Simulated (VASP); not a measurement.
# LaAg (Pm-3m) in VASP: notebook

LaAg is run at these levels: r2SCAN; tasks: relaxation of the atoms.

Everything below comes from runs of VASP 6.6.1. Logs are shortened: lines on timing, memory, paths and dates and some standing lists are left out, and cuts for length are marked.

### Step 1. The cell of the first run

Symmetry: Pm-3m, No. 221, cubic system. Conventional cell: a = 3.762 Å, b = 3.762 Å, c = 3.762 Å, α = 90.00°, β = 90.00°, γ = 90.00°. Within 4.3 Å of La (site symmetry m-3m) lie 8 Ag at 3.26 Å and 6 La at 3.76 Å. Ag (site symmetry m-3m) has 8 La at 3.26 Å and 6 Ag at 3.76 Å within 4.3 Å.

### Step 2. Relaxation of the atoms, r2SCAN

Contents of POSCAR:

```
LaAg
1.0
    3.7616583600      0.0000000000      0.0000000000
    0.0000000000      3.7616583600      0.0000000000
    0.0000000000      0.0000000000      3.7616583600
La Ag
1 1
Direct
    0.5000000000      0.5000000000      0.5000000000
    0.0000000000      0.0000000000      0.0000000000
```

Contents of INCAR.step1:

```
  PREC = Accurate
  ENCUT = 520
  ISMEAR = -1
  SIGMA = 0.1
  LREAL = F
  LASPH = T
  NELM = 60
  GGA = PE
  ALGO = Normal
  EDIFF = 1E-4
  LWAVE = T
  LCHARG = F
```

Contents of INCAR.step2:

```
  PREC = Accurate
  ENCUT = 520
  EDIFF = 1E-7
  ISMEAR = -1
  SIGMA = 0.1
  LREAL = F
  LASPH = T
  NELM = 60
  ALGO = Normal
  ISIF = 2
  LWAVE = F
  LCHARG = F
  METAGGA = R2SCAN
  LMIXTAU = T
  IBRION = 2
  NSW = 50
  EDIFFG = -0.01
  ISTART = 1
```

Contents of KPOINTS:

```
Automatic mesh
0
Gamma
  9 9 9
```

Potentials or basis: VASP PAW PBE potentials, release 64 (La, Ag).

Run with:

```console
cat potpaw_PBE.64/La/POTCAR potpaw_PBE.64/Ag/POTCAR > POTCAR
cp INCAR.step1 INCAR
mpirun -np 1 vasp_std > vasp.out
cp INCAR.step2 INCAR
mpirun -np 1 vasp_std > vasp.out
```

OUTCAR:

```text
PREC = Accurate
   ENCUT = 520
   EDIFF = 1E-7
   ISMEAR = -1
   LREAL = F
   LASPH = T
   NELM = 60
   ISIF = 2
   METAGGA = R2SCAN
   IBRION = 2
   NSW = 50
   EDIFFG = -0.01
   ISTART = 1

 ion  position               nearest neighbor table
   1  0.500  0.500  0.500-   2 3.26   2 3.26   2 3.26   2 3.26   2 3.26   2 3.26   2 3.26   2 3.26

   2  0.000  0.000  0.000-   1 3.26   1 3.26   1 3.26   1 3.26   1 3.26   1 3.26   1 3.26   1 3.26

  LATTYP: Found a simple cubic cell.
 ALAT       =     3.7616583600

  Lattice vectors:

 A1 = (   3.7616583600,   0.0000000000,   0.0000000000)
 A2 = (   0.0000000000,   3.7616583600,   0.0000000000)
 A3 = (   0.0000000000,   0.0000000000,   3.7616583600)

Analysis of symmetry for initial positions (statically):
=====================================================================
 Subroutine PRICEL returns:
 Original cell was already a primitive cell.

 Routine SETGRP: Setting up the symmetry group for a
 simple cubic supercell.

 Subroutine GETGRP returns: Found 48 space group operations
 (whereof 48 operations were pure point group operations)
 out of a pool of 48 trial point group operations.

The static configuration has the point symmetry O_h .

Analysis of symmetry for dynamics (positions and initial velocities):
=====================================================================
 Subroutine PRICEL returns:
 Original cell was already a primitive cell.

 Routine SETGRP: Setting up the symmetry group for a
 simple cubic supercell.

 Subroutine GETGRP returns: Found 48 space group operations
 (whereof 48 operations were pure point group operations)
 out of a pool of 48 trial point group operations.

The dynamic configuration has the point symmetry O_h .

 Subroutine INISYM returns: Found 48 space group operations
 (whereof 48 operations are pure point group operations),
 and found     1 'primitive' translations

----------------------------------------------------------------------------------------

                                     Primitive cell

  volume of cell :      53.2277

  direct lattice vectors                    reciprocal lattice vectors
     3.761658360  0.000000000  0.000000000     0.265840197  0.000000000  0.000000000
     0.000000000  3.761658360  0.000000000     0.000000000  0.265840197  0.000000000
     0.000000000  0.000000000  3.761658360     0.000000000  0.000000000  0.265840197

  length of vectors
     3.761658360  3.761658360  3.761658360     0.265840197  0.265840197  0.265840197

  position of ions in fractional coordinates (direct lattice)
     0.500000000  0.500000000  0.500000000
     0.000000000  0.000000000  0.000000000

  ion indices of the primitive-cell ions
   primitive index   ion index
                 1           1
                 2           2

----------------------------------------------------------------------------------------

 KPOINTS: Automatic mesh

Automatic generation of k-mesh.
 Grid dimensions read from file:
 generate k-points for:    9    9    9

 Generating k-lattice:

  Cartesian coordinates                     Fractional coordinates (reciprocal lattice)
     0.029537800  0.000000000  0.000000000     0.111111111  0.000000000  0.000000000
     0.000000000  0.029537800  0.000000000     0.000000000  0.111111111  0.000000000
     0.000000000  0.000000000  0.029537800     0.000000000  0.000000000  0.111111111

  Length of vectors
     0.029537800  0.029537800  0.029537800

  Shift w.r.t. Gamma in fractional coordinates (k-lattice)
     0.000000000  0.000000000  0.000000000

 Subroutine IBZKPT returns following result:
 ===========================================

 Found     35 irreducible k-points:

 Following reciprocal coordinates:
            Coordinates               Weight
  0.000000  0.000000  0.000000      1.000000
  0.111111  0.000000  0.000000      6.000000
  0.222222  0.000000  0.000000      6.000000
  0.333333  0.000000  0.000000      6.000000
  0.444444  0.000000  0.000000      6.000000
  0.111111  0.111111  0.000000     12.000000
[... 16 lines left out ...]
  0.333333  0.333333  0.111111     24.000000
  0.444444  0.333333  0.111111     48.000000
 [... further k-points ...]
   k-points           NKPTS =     35   k-points in BZ     NKDIM =     35   number of bands    NBANDS=     15
   number of dos      NEDOS =    301   number of ions     NIONS =      2
   total plane-waves  NPLWV =  21952
   dimension x,y,z NGX =    28 NGY =   28 NGZ =   28
   dimension x,y,z NGXF=    56 NGYF=   56 NGZF=   56
   ions per type =               1   1
   NGX,Y,Z   is equivalent  to a cutoff of  12.37, 12.37, 12.37 a.u.
   NGXF,Y,Z  is equivalent  to a cutoff of  24.75, 24.75, 24.75 a.u.
 SYSTEM =  unknown system
   PREC   = accura    normal or accurate (medium, high low for compatibility)
   ISTART =      1    job   : 0-new  1-cont  2-samecut
   ICHARG =      0    charge: 1-file 2-atom 10-const
   ISPIN  =      1    spin polarized calculation?
   LNONCOLLINEAR =      F non collinear calculations
   LSORBIT =      F    spin-orbit coupling
   LASPH  =      T    aspherical Exc in radial PAW
   ENCUT  =  520.0 eV  38.22 Ry    6.18 a.u.   6.99  6.99  6.99*2*pi/ulx,y,z
   NELM   =     60;   NELMIN=  2; NELMDL=  0     # of ELM steps
   EDIFF  = 0.1E-06   stopping-criterion for ELM
   LREAL  =      F    real-space projection
   EDIFFG = -.1E-01   stopping-criterion for IOM
   NSW    =     50    number of steps for IOM
   IBRION =      2    ionic relax: 0-MD 1-quasi-New 2-CG
   NFREE  =      1    steps in history (QN), initial steepest desc. (CG)
   ISIF   =      2    stress and relaxation
   ISYM   =      2    0-nonsym 1-usesym 2-fastsym
   POTIM  = 0.5000    time-step for ionic-motion
   TEBEG  =    0.0;   TEEND  =   0.0 temperature during run
   PSTRESS=    0.0 pullay stress
   NELECT =      22.0000    total number of electrons
   NUPDOWN=      -1.0000    fix difference up-down
   EMIN   =  10.00;   EMAX   =-10.00  energy-range for DOS
   EFERMI =   0.00;   METHOD = LEGACY
   ISMEAR =    -1;   SIGMA  =   0.10  broadening in eV -4-tet -1-fermi 0-gaus
   EFERMI_NEDOS =   21; number of points for ismear=-14 and -15
   IALGO  =     38    algorithm
   IMIX   =      4    mixing-type and parameters
     AMIX     =   0.40;   BMIX     =  1.00
     AMIX_MAG =   1.60;   BMIX_MAG =  1.00
  volume/ion in A,a.u.               =      26.61       179.60
  Fermi-wavevector in a.u.,A,eV,Ry     =   1.219466  2.304457 20.233189  1.487097
  Thomas-Fermi vector in A             =   2.354717
   LORBIT       =      0    0 simple, 1 ext, 2 COOP (PROOUT), +10 PAW based schemes
   METAGGA = R2SCAN    functional components
   LHFCALC =     F    Hartree Fock is set to
   AEXX    =    0.0000 exact exchange contribution
   IVDW    =     0    specifies the selected vdW correction
   LEPSILON=     F    determine dielectric tensor
   LRPA    =     F    only Hartree local field effects (RPA)
 conjugate gradient relaxation of ions
 non-spin polarized calculation
  energy-cutoff  :      520.00
  volume of cell :       53.23
 maximum number of plane-waves:      1446
 NGX is ok and might be reduce to    28
   NGX = 13   NGY = 13   NGZ = 13

 number of electron      21.9999986 magnetization

 Free energy of the ion-electron system (eV)
  ---------------------------------------------------
  ext. energy  EPLUGINS =         0.00000000
  ---------------------------------------------------
  free energy    TOTEN  =       -51.65605649 eV

  energy without entropy =      -51.60499868  energy(sigma->0) =      -51.63052758

 E-fermi :   8.5283     XC(G=0): -11.2018

 val. band max:        8.4739119231   @ k =   0.4444   0.2222   0.2222
 cond. band min:       8.5325034513   @ k =   0.3333   0.3333   0.2222
 fundamental gap:      0.0585915282
 Fermi energy:         8.5283260031

 k-point     1 :       0.0000    0.0000    0.0000
  band No.  band energies     occupation
      1     -25.8304      2.00000
      2      -8.7587      2.00000
      3      -8.7587      2.00000
      4      -8.7587      2.00000
      5       2.8290      2.00000
      6       2.8290      2.00000
      7       2.9963      2.00000
      8       3.5233      2.00000
      9       3.5233      2.00000
     10       3.5233      2.00000
     11       8.8134      0.10931
     12       8.8134      0.10931
     13      10.4042      0.00000
     14      10.4042      0.00000
     15      10.4043      0.00000

 k-point     2 :       0.1111    0.0000    0.0000
  band No.  band energies     occupation
      1     -25.8225      2.00000
      2      -8.8606      2.00000
      3      -8.7518      2.00000
      4      -8.7518      2.00000
      5       2.8560      2.00000
      6       2.9130      2.00000
      7       3.2147      2.00000
      8       3.5197      2.00000
      9       3.5197      2.00000
     10       3.5297      2.00000
     11       8.7841      0.14387
     12       8.9042      0.04556
     13      10.3261      0.00000
     14      10.3925      0.00000
     15      10.3925      0.00000

 k-point     3 :       0.2222    0.0000    0.0000
  band No.  band energies     occupation
      1     -25.8024      2.00000
      2      -9.1077      2.00000
      3      -8.7342      2.00000
      4      -8.7342      2.00000
      5       2.9262      2.00000
      6       3.1244      2.00000
      7       3.5122      2.00000
      8       3.5122      2.00000
      9       3.5460      2.00000
     10       3.8154      2.00000
     11       8.7063      0.28859
     12       8.9283      0.03600
     13      10.1686      0.00000
     14      10.3349      0.00000
     15      10.3349      0.00000
[... 343 lines left out ...]
 k-point    23 :       0.3333    0.3333    0.1111
  band No.  band energies     occupation
      1     -25.7242      2.00000
      2      -9.2753      2.00000
      3      -9.2412      2.00000
      4      -8.7419      2.00000
      5       3.1168      2.00000
      6       3.1883      2.00000
      7       3.3004      2.00000
      8       3.4182      2.00000
      9       3.6665      2.00000
     10       5.6028      2.00000
     11       8.2416      1.89244
     12       9.2536      0.00142
     13       9.8652      0.00000
     14      10.2866      0.00000
     15      10.2911      0.00000

 k-point    24 :       0.4444    0.3333    0.1111
  band No.  band energies     occupation
      1     -25.7100      2.00000
      2      -9.4089      2.00000
      3      -9.2286      2.00000
      4      -8.7230      2.00000
      5       3.0855      2.00000
      6       3.1193      2.00000
      7       3.2935      2.00000
      8       3.3477      2.00000
      9       3.7821      2.00000
     10       5.8083      2.00000
     11       8.2270      1.90635
     12       9.0542      0.01035
     13       9.9252      0.00000
     14      10.3475      0.00000
     15      10.4346      0.00000

 [... further k-points ...]

------------------------ aborting loop because EDIFF is reached ----------------------------------------

  FORCE on cell =-STRESS in cart. coord.  units (eV):
  Direction    XX          YY          ZZ          XY          YZ          ZX
  --------------------------------------------------------------------------------------
  -------------------------------------------------------------------------------------
  Total        0.8270795      0.8270795      0.8270795     -0.0000000      0.0000000     -0.0000000
  in kB       24.8954399     24.8954399     24.8954399     -0.0000000      0.0000000     -0.0000000
  external PRESSURE =      24.8954399 kB  Pullay stress =       0.0000000 kB

 VOLUME and BASIS-vectors are now :
 -----------------------------------------------------------------------------
  energy-cutoff  :      520.00
  volume of cell :       53.23
      direct lattice vectors                 reciprocal lattice vectors
     3.761658360  0.000000000  0.000000000     0.265840197  0.000000000  0.000000000
     0.000000000  3.761658360  0.000000000     0.000000000  0.265840197  0.000000000
     0.000000000  0.000000000  3.761658360     0.000000000  0.000000000  0.265840197

 POSITION                                       TOTAL-FORCE (eV/Angst)
 -----------------------------------------------------------------------------------
      1.88083      1.88083      1.88083         0.000000      0.000000      0.000000
      0.00000      0.00000      0.00000         0.000000      0.000000      0.000000
 -----------------------------------------------------------------------------------
    total drift:                                0.000000      0.000000      0.000000

  FREE ENERGIE OF THE ION-ELECTRON SYSTEM (eV)
  ---------------------------------------------------
  free  energy   TOTEN  =       -51.6560564868 eV

  energy  without entropy=      -51.6049986782  energy(sigma->0) =      -51.63052758

 reached required accuracy - stopping structural energy minimisation
```

Wall time 1.7 min (1 thread of Intel Xeon 6975P-C (Granite Rapids), shared host); peak memory 0.21 GiB.

What came out:

```
Free energy             : -51.6561 eV
Pressure after relaxing : 2.5 GPa
Band gap on the k mesh  : zero (bands 11 and 12 overlap by 2.33 eV)
```

Final structure:
```
La Ag
1.0
     3.76166    0.00000    0.00000
     0.00000    3.76166    0.00000
     0.00000    0.00000    3.76166
La Ag
1 1
Cartesian
  1.8808 1.8808 1.8808
  0.0000 0.0000 0.0000
```

Caveat: the relaxation stopped at its first step, so nothing moved; the PAW data sets were made with another functional, which shifts forces and pressure a little; spin-orbit coupling is left out, which moves the levels of the heavy elements.

(Part 1 of 2 ends here.)

The gap in the log of VASP goes by the Fermi energy; the results here count the filled bands.